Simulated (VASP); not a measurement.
# YRh (Pm-3m) in VASP: further runs, part 2 of 2

VASP 6.6.1. The steps go on from the part before.

## (4) Relaxation of cell and atoms, PBEsol, target pressure 1 GPa, at which the enthalpy is minimised

This run uses another cell than the first one, of 19.36 Å³/atom, 1.008 times its volume.

Input file INCAR:

```
ALGO     = Normal         # electronic algorithm
EDIFF    = 1E-6           # SCF threshold, eV
EDIFFG   = -0.002         # ionic threshold
ENCUT    = 600            # plane-wave cutoff, eV
GGA      = PS             # functional
IBRION   = 2              # ionic algorithm
ISIF     = 3              # what is computed and relaxed
ISMEAR   = -1             # smearing method
LASPH    = True           # aspherical terms in the spheres
LCHARG   = False          # write CHGCAR
LREAL    = False          # projectors in reciprocal space
LWAVE    = False          # write WAVECAR
NELM     = 60             # most SCF steps
NSW      = 100            # ionic steps
PREC     = Accurate       # precision mode
PSTRESS  = 10.0         
SIGMA    = 0.08           # smearing width, eV
```

Input file KPOINTS:

```
k-points
0
Gamma
  14 14 14
```

Input file POSCAR:

```
YRh
1.0
    3.3833165808      0.0000000000      0.0000000000
    0.0000000000      3.3833165808      0.0000000000
    0.0000000000      0.0000000000      3.3833165808
Y Rh
1 1
Direct
    0.5000000000      0.5000000000      0.5000000000
    0.0000000000      0.0000000000      0.0000000000
```

Potentials or basis: VASP PAW PBE potentials, release 64 (Y_sv, Rh_pv).

Command:

```sh
$ cat potpaw_PBE.64/Y_sv/POTCAR potpaw_PBE.64/Rh_pv/POTCAR > POTCAR
$ mpirun -np 1 vasp_std > vasp.out
```

OUTCAR:

```text
EDIFF = 1E-6
   EDIFFG = -0.002
   ENCUT = 600
   GGA = PS
   IBRION = 2
   ISIF = 3
   ISMEAR = -1
   LASPH = True
   LREAL = False
   NELM = 60
   NSW = 100
   PREC = Accurate
   PSTRESS = 10.0

 ion  position               nearest neighbor table
   1  0.500  0.500  0.500-   2 2.93   2 2.93   2 2.93   2 2.93   2 2.93   2 2.93   2 2.93   2 2.93

   2  0.000  0.000  0.000-   1 2.93   1 2.93   1 2.93   1 2.93   1 2.93   1 2.93   1 2.93   1 2.93

  LATTYP: Found a simple cubic cell.
 ALAT       =     3.3833165808

  Lattice vectors:

 A1 = (   3.3833165808,   0.0000000000,   0.0000000000)
 A2 = (   0.0000000000,   3.3833165808,   0.0000000000)
 A3 = (   0.0000000000,   0.0000000000,   3.3833165808)

Analysis of symmetry for initial positions (statically):
=====================================================================
 Subroutine PRICEL returns:
 Original cell was already a primitive cell.

 Routine SETGRP: Setting up the symmetry group for a
 simple cubic supercell.

 Subroutine GETGRP returns: Found 48 space group operations
 (whereof 48 operations were pure point group operations)
 out of a pool of 48 trial point group operations.

The static configuration has the point symmetry O_h .

Analysis of symmetry for dynamics (positions and initial velocities):
=====================================================================
 Subroutine PRICEL returns:
 Original cell was already a primitive cell.

 Routine SETGRP: Setting up the symmetry group for a
 simple cubic supercell.

 Subroutine GETGRP returns: Found 48 space group operations
 (whereof 48 operations were pure point group operations)
 out of a pool of 48 trial point group operations.

The dynamic configuration has the point symmetry O_h .

 Subroutine INISYM returns: Found 48 space group operations
 (whereof 48 operations are pure point group operations),
 and found     1 'primitive' translations

----------------------------------------------------------------------------------------

                                     Primitive cell

  volume of cell :      38.7283

  direct lattice vectors                    reciprocal lattice vectors
     3.383316581  0.000000000  0.000000000     0.295567966  0.000000000  0.000000000
     0.000000000  3.383316581  0.000000000     0.000000000  0.295567966  0.000000000
     0.000000000  0.000000000  3.383316581     0.000000000  0.000000000  0.295567966

  length of vectors
     3.383316581  3.383316581  3.383316581     0.295567966  0.295567966  0.295567966

  position of ions in fractional coordinates (direct lattice)
     0.500000000  0.500000000  0.500000000
     0.000000000  0.000000000  0.000000000

  ion indices of the primitive-cell ions
   primitive index   ion index
                 1           1
                 2           2

----------------------------------------------------------------------------------------

 KPOINTS: k-points

[... 24 lines left out ...]
  0.000000  0.000000  0.000000      1.000000
  0.071429  0.000000  0.000000      6.000000
  0.142857  0.000000  0.000000      6.000000
  0.214286  0.000000  0.000000      6.000000
  0.285714  0.000000  0.000000      6.000000
  0.357143  0.000000  0.000000      6.000000
[... 16 lines left out ...]
  0.285714  0.214286  0.000000     24.000000
  0.357143  0.214286  0.000000     24.000000
 [... further k-points ...]
   k-points           NKPTS =    120   k-points in BZ     NKDIM =    120   number of bands    NBANDS=     17
   number of dos      NEDOS =    301   number of ions     NIONS =      2
   total plane-waves  NPLWV =  21952
   dimension x,y,z NGX =    28 NGY =   28 NGZ =   28
   dimension x,y,z NGXF=    56 NGYF=   56 NGZF=   56
   ions per type =               1   1
   NGX,Y,Z   is equivalent  to a cutoff of  13.76, 13.76, 13.76 a.u.
   NGXF,Y,Z  is equivalent  to a cutoff of  27.52, 27.52, 27.52 a.u.
 SYSTEM =  unknown system
   PREC   = accura    normal or accurate (medium, high low for compatibility)
   ISTART =      0    job   : 0-new  1-cont  2-samecut
   ICHARG =      2    charge: 1-file 2-atom 10-const
   ISPIN  =      1    spin polarized calculation?
   LNONCOLLINEAR =      F non collinear calculations
   LSORBIT =      F    spin-orbit coupling
   LASPH  =      T    aspherical Exc in radial PAW
   ENCUT  =  600.0 eV  44.10 Ry    6.64 a.u.   6.76  6.76  6.76*2*pi/ulx,y,z
   NELM   =     60;   NELMIN=  2; NELMDL= -5     # of ELM steps
   EDIFF  = 0.1E-05   stopping-criterion for ELM
   LREAL  =      F    real-space projection
   EDIFFG = -.2E-02   stopping-criterion for IOM
   NSW    =    100    number of steps for IOM
   IBRION =      2    ionic relax: 0-MD 1-quasi-New 2-CG
   NFREE  =      1    steps in history (QN), initial steepest desc. (CG)
   ISIF   =      3    stress and relaxation
   ISYM   =      2    0-nonsym 1-usesym 2-fastsym
   POTIM  = 0.5000    time-step for ionic-motion
   TEBEG  =    0.0;   TEEND  =   0.0 temperature during run
   PSTRESS=   10.0 pullay stress
   NELECT =      26.0000    total number of electrons
   NUPDOWN=      -1.0000    fix difference up-down
   EMIN   =  10.00;   EMAX   =-10.00  energy-range for DOS
   EFERMI =   0.00;   METHOD = LEGACY
   ISMEAR =    -1;   SIGMA  =   0.08  broadening in eV -4-tet -1-fermi 0-gaus
   EFERMI_NEDOS =   21; number of points for ismear=-14 and -15
   IALGO  =     38    algorithm
   IMIX   =      4    mixing-type and parameters
     AMIX     =   0.40;   BMIX     =  1.00
     AMIX_MAG =   1.60;   BMIX_MAG =  1.00
  volume/ion in A,a.u.               =      19.36       130.68
  Fermi-wavevector in a.u.,A,eV,Ry     =   1.433475  2.708874 27.957920  2.054849
  Thomas-Fermi vector in A             =   2.552989
   LORBIT       =      0    0 simple, 1 ext, 2 COOP (PROOUT), +10 PAW based schemes
   GGA     = PS    functional components
   LHFCALC =     F    Hartree Fock is set to
   AEXX    =    0.0000 exact exchange contribution
   IVDW    =     0    specifies the selected vdW correction
   LEPSILON=     F    determine dielectric tensor
   LRPA    =     F    only Hartree local field effects (RPA)
 conjugate gradient relaxation of ions
 non-spin polarized calculation
  energy-cutoff  :      600.00
  volume of cell :       38.73
 maximum number of plane-waves:      1328
 NGX is ok and might be reduce to    28
   NGX = 13   NGY = 13   NGZ = 13

--------------------------------------- Ionic step        1  -------------------------------------------

 number of electron      26.0000004 magnetization

 Free energy of the ion-electron system (eV)
  ---------------------------------------------------
  ext. energy  EPLUGINS =         0.00000000
  ---------------------------------------------------
  free energy    TOTEN  =       -16.58177326 eV

  energy without entropy =      -16.55837574  energy(sigma->0) =      -16.57007450

------------------------ aborting loop because EDIFF is reached ----------------------------------------

  FORCE on cell =-STRESS in cart. coord.  units (eV):
  Direction    XX          YY          ZZ          XY          YZ          ZX
  --------------------------------------------------------------------------------------
  -------------------------------------------------------------------------------------
  Total       -0.0458437     -0.0458437     -0.0458437     -0.0000000      0.0000000     -0.0000000
  in kB       -1.8965399     -1.8965399     -1.8965399     -0.0000000      0.0000000     -0.0000000
  external PRESSURE =     -11.8965399 kB  Pullay stress =      10.0000000 kB
[... 63 lines left out ...]
--------------------------------------- Ionic step        3  -------------------------------------------

 number of electron      26.0000005 magnetization

 Free energy of the ion-electron system (eV)
  ---------------------------------------------------
  ext. energy  EPLUGINS =         0.00000000
  ---------------------------------------------------
  free energy    TOTEN  =       -16.58085498 eV

  energy without entropy =      -16.55770534  energy(sigma->0) =      -16.56928016

 E-fermi :   6.8724     XC(G=0): -12.0025

 val. band max:        6.8542137932   @ k =   0.5000   0.3571   0.2143
 cond. band min:       6.8843015257   @ k =   0.5000   0.5000   0.3571
 fundamental gap:      0.0300877325
 Fermi energy:         6.8723963469

 k-point     1 :       0.0000    0.0000    0.0000
  band No.  band energies     occupation
      1     -39.0613      2.00000
      2     -39.0613      2.00000
      3     -39.0613      2.00000
      4     -35.0949      2.00000
      5     -14.9118      2.00000
      6     -14.9118      2.00000
[... 457 lines left out ...]
      4     -35.0268      2.00000
      5     -15.3829      2.00000
      6     -15.1041      2.00000
[... 9 lines left out ...]
     16       9.6293      0.00000
     17      10.4289      0.00000

 [... further k-points ...]

------------------------ aborting loop because EDIFF is reached ----------------------------------------

  FORCE on cell =-STRESS in cart. coord.  units (eV):
  Direction    XX          YY          ZZ          XY          YZ          ZX
  --------------------------------------------------------------------------------------
  -------------------------------------------------------------------------------------
  Total        0.2410484      0.2410484      0.2410484     -0.0000000     -0.0000000     -0.0000000
  in kB       10.0681682     10.0681682     10.0681682     -0.0000000     -0.0000000     -0.0000000
  external PRESSURE =       0.0681682 kB  Pullay stress =      10.0000000 kB
[... 21 lines left out ...]
  energy  without entropy=      -16.5577053427  energy(sigma->0) =      -16.56928016

  enthalpy is  TOTEN    =       -16.3414386260 eV   P V=        0.2394163583

 reached required accuracy - stopping structural energy minimisation
```

Run time: 2.9 min. Hardware: 1 thread of Intel Xeon Platinum 8259CL at 2.50GHz (Skylake/Cascade Lake), shared host; peak memory 0.26 GiB.

What came out:

```yaml
Free_energy: -16.5809 eV
Relaxed_volume: 19.18 Å³/atom
Relaxed_cell: a = 3.373 Å, b = 3.373 Å, c = 3.373 Å, α = 90.00°, β = 90.00°, γ = 90.00°
Space_group_after_relaxing_to_0.05_Å: Pm-3m (No. 221)
Energy_change_on_relaxing_the_enthalpy_is_what_falls: +0.5 meV/atom
Ionic_steps: 3
Pressure_after_relaxing: 1.0 GPa
Band_gap_on_the_k_mesh: zero (band 13 reaches 7.14 eV, above the bottom of band 14 at 6.23 eV)
```

The path:
```
step  energy change (eV)  largest force (eV/Å)  pressure (GPa)  volume (Å³)
   1              0.0000                0.0000           -0.19        38.73
   2              0.0055                0.0000            2.44        37.93
   3              0.0009                0.0000            1.01        38.36
```

Final structure:
```
CELL_PARAMETERS angstrom
3.37252 0.00000 0.00000
0.00000 3.37252 0.00000
0.00000 0.00000 3.37252
ATOMIC_POSITIONS crystal
Y 0.50000 0.50000 0.50000
Rh 0.00000 0.00000 0.00000
```

Caveat: the cell is relaxed towards a set pressure, so the enthalpy falls and the energy may rise; the PAW data sets were made with another functional, which shifts forces and pressure a little.

## (5) Relaxation of cell and atoms, PBEsol, target pressure 2 GPa, at which the enthalpy is minimised

This run uses another cell than the first one, of 19.36 Å³/atom, 1.008 times its volume.

Input file INCAR:

```
SYSTEM = YRh
ALGO = Normal
EDIFF = 1E-7
EDIFFG = -0.002
ENCUT = 600
GGA = PS
IBRION = 2
ISIF = 3
ISMEAR = -1
LASPH = .TRUE.
LCHARG = .FALSE.
LREAL = .FALSE.
LWAVE = .FALSE.
NELM = 60
NSW = 100
PREC = Accurate
PSTRESS = 20.0
SIGMA = 0.08
```

Input file KPOINTS:

```
k-points
0
G
  14 14 14
  0 0 0
```

POSCAR is that of step 4.

Potentials or basis: VASP PAW PBE potentials, release 64 (Y_sv, Rh_pv).

Command:

```sh
$ cat potpaw_PBE.64/Y_sv/POTCAR potpaw_PBE.64/Rh_pv/POTCAR > POTCAR
$ mpirun -np 1 vasp_std > vasp.out
```

OUTCAR:

```text
SYSTEM = YRh
   EDIFF = 1E-7
   EDIFFG = -0.002
   ENCUT = 600
   GGA = PS
   IBRION = 2
   ISIF = 3
   ISMEAR = -1
   LASPH = .TRUE.
   LREAL = .FALSE.
   NELM = 60
   NSW = 100
   PREC = Accurate
   PSTRESS = 20.0

 ion  position               nearest neighbor table
   1  0.500  0.500  0.500-   2 2.93   2 2.93   2 2.93   2 2.93   2 2.93   2 2.93   2 2.93   2 2.93

   2  0.000  0.000  0.000-   1 2.93   1 2.93   1 2.93   1 2.93   1 2.93   1 2.93   1 2.93   1 2.93

  LATTYP: Found a simple cubic cell.
 ALAT       =     3.3833165808

  Lattice vectors:

 A1 = (   3.3833165808,   0.0000000000,   0.0000000000)
 A2 = (   0.0000000000,   3.3833165808,   0.0000000000)
 A3 = (   0.0000000000,   0.0000000000,   3.3833165808)

Analysis of symmetry for initial positions (statically):
[... 256 lines left out ...]
  free energy    TOTEN  =       -16.57810615 eV

  energy without entropy =      -16.55515567  energy(sigma->0) =      -16.56663091

 E-fermi :   6.9541     XC(G=0): -12.0434

 val. band max:        6.9362999795   @ k =   0.5000   0.3571   0.2143
 cond. band min:       6.9619024395   @ k =   0.5000   0.5000   0.3571
 fundamental gap:      0.0256024600
 Fermi energy:         6.9540783583

 k-point     1 :       0.0000    0.0000    0.0000
  band No.  band energies     occupation
      1     -38.9981      2.00000
      2     -38.9981      2.00000
      3     -38.9981      2.00000
      4     -35.0019      2.00000
      5     -14.8159      2.00000
      6     -14.8159      2.00000
[... 457 lines left out ...]
      4     -34.9314      2.00000
      5     -15.2993      2.00000
      6     -15.0133      2.00000
[... 9 lines left out ...]
     16       9.7275      0.00000
     17      10.5235      0.00000

 [... further k-points ...]

------------------------ aborting loop because EDIFF is reached ----------------------------------------

  FORCE on cell =-STRESS in cart. coord.  units (eV):
  Direction    XX          YY          ZZ          XY          YZ          ZX
  --------------------------------------------------------------------------------------
  -------------------------------------------------------------------------------------
  Total        0.4725289      0.4725289      0.4725289     -0.0000000     -0.0000000      0.0000000
  in kB       19.8902333     19.8902333     19.8902333     -0.0000000     -0.0000000      0.0000000
  external PRESSURE =      -0.1097667 kB  Pullay stress =      20.0000000 kB
[... 21 lines left out ...]
  energy  without entropy=      -16.5551556709  energy(sigma->0) =      -16.56663091

  enthalpy is  TOTEN    =       -16.1029695771 eV   P V=        0.4751365745

 reached required accuracy - stopping structural energy minimisation
```

CONTCAR:

```text
YRh
   1.00000000000000
     3.3638220753893311    0.0000000000000000    0.0000000000000000
     0.0000000000000000    3.3638220753893311    0.0000000000000000
    -0.0000000000000000    0.0000000000000000    3.3638220753893311
  Y               Rh
     1     1
Direct
     0.5000000000000000    0.5000000000000000    0.5000000000000000
     0.0000000000000000    0.0000000000000000    0.0000000000000000

  0.00000000E+00  0.00000000E+00  0.00000000E+00
  0.00000000E+00  0.00000000E+00  0.00000000E+00
```

It took 3.3 min on 1 thread of Intel Xeon Platinum 8259CL at 2.50GHz (Skylake/Cascade Lake), shared host; peak memory 0.26 GiB.

Results:

```
Free energy                                            : -16.5781 eV
Relaxed volume                                         : 19.03 Å³/atom
Relaxed cell                                           : a = 3.364 Å, b = 3.364 Å, c = 3.364 Å, α = 90.00°, β = 90.00°, γ = 90.00°
Space group after relaxing (to 0.05 Å)                 : Pm-3m (No. 221)
Energy change on relaxing (the enthalpy is what falls) : +1.8 meV/atom
Ionic steps                                            : 3
Pressure after relaxing                                : 2.0 GPa
Band gap on the k mesh                                 : zero (band 13 reaches 7.22 eV, above the bottom of band 14 at 6.31 eV)
```

The path:
| step | energy change (eV) | largest force (eV/Å) | pressure (GPa) | volume (Å³) |
| --- | --- | --- | --- | --- |
| 1 | 0.0000 | 0.0000 | -0.19 | 38.73 |
| 2 | 0.0206 | 0.0000 | 4.86 | 37.27 |
| 3 | 0.0037 | 0.0000 | 1.99 | 38.06 |

Final structure:
```
Y Rh
1.0
     3.36382    0.00000    0.00000
     0.00000    3.36382    0.00000
     0.00000    0.00000    3.36382
Y Rh
1 1
Direct
  0.50000 0.50000 0.50000
  0.00000 0.00000 0.00000
```

Caveat: the cell is relaxed towards a set pressure, so the enthalpy falls and the energy may rise; the PAW data sets were made with another functional, which shifts forces and pressure a little.

## (6) Summary

```csv
task,cell,cutoff (eV),gap on the mesh (eV),pressure (GPa)
single point,"a = 3.374 Å, 2 atoms",520,none,0.8
single point,"a = 3.383 Å, 2 atoms",520,none,-0.1
relaxation of cell and atoms,"relaxed to 1 GPa from a = 3.383 Å, 2 atoms",600,none,1.0
relaxation of cell and atoms,"relaxed to 2 GPa from a = 3.383 Å, 2 atoms",600,none,2.0
```

Alike in all rows: level PBEsol; potentials or basis VASP PAW PBE potentials, release 64 (Y_sv, Rh_pv); no spin polarisation; k mesh 14 × 14 × 14; smearing fermi-dirac 0.08 eV.

Caveats: the PAW data sets were made with another functional, which shifts forces and pressure a little; the cell is relaxed towards a set pressure, so the enthalpy falls and the energy may rise (some runs).

Total energies depend on the potentials used, so only differences within one code and one set of settings carry meaning.
